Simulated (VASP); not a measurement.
Computed with LDA (Ceperley-Alder, Perdew-Zunger), VASP's LDA PAW potentials (set 64) (plane waves; VASP). For the first row: Run with 520 eV cut-off, 13×13×13 Γ-centred mesh, first-order Methfessel-Paxton smearing of 0.10 eV, potentials Cr_pv.

```json
[
 {"system": "Cr (bcc, AFM order)", "energy (eV/atom)": "-10.6275"},
 {"system": "Cr atom", "energy (eV/atom)": "-4.9118"}
]
```

Atoms are spin-polarised in a large box without symmetry, with the spin fixed by Hund's rule, and may not be in the lowest state of each functional; no zero-point energy is added.

The cohesive energy of Cr is the energy of the free atom less that of the crystal per atom: -4.9118 − (-10.6275) = 5.716 eV/atom. Measured: 4.150 eV/atom at 0 K (as given by Subrata Jana et al., The Journal of Chemical Physics (2018), arXiv:1807.00350; finite-temperature (and zero-point) corrections as in the cited sets).

The crystal is bcc Cr in a two-atom cell set up for antiferromagnetic order, at LDA's own lattice constant of 2.789 Å. At so short a lattice constant the moments can vanish, so the label names the order set up, not a moment found.
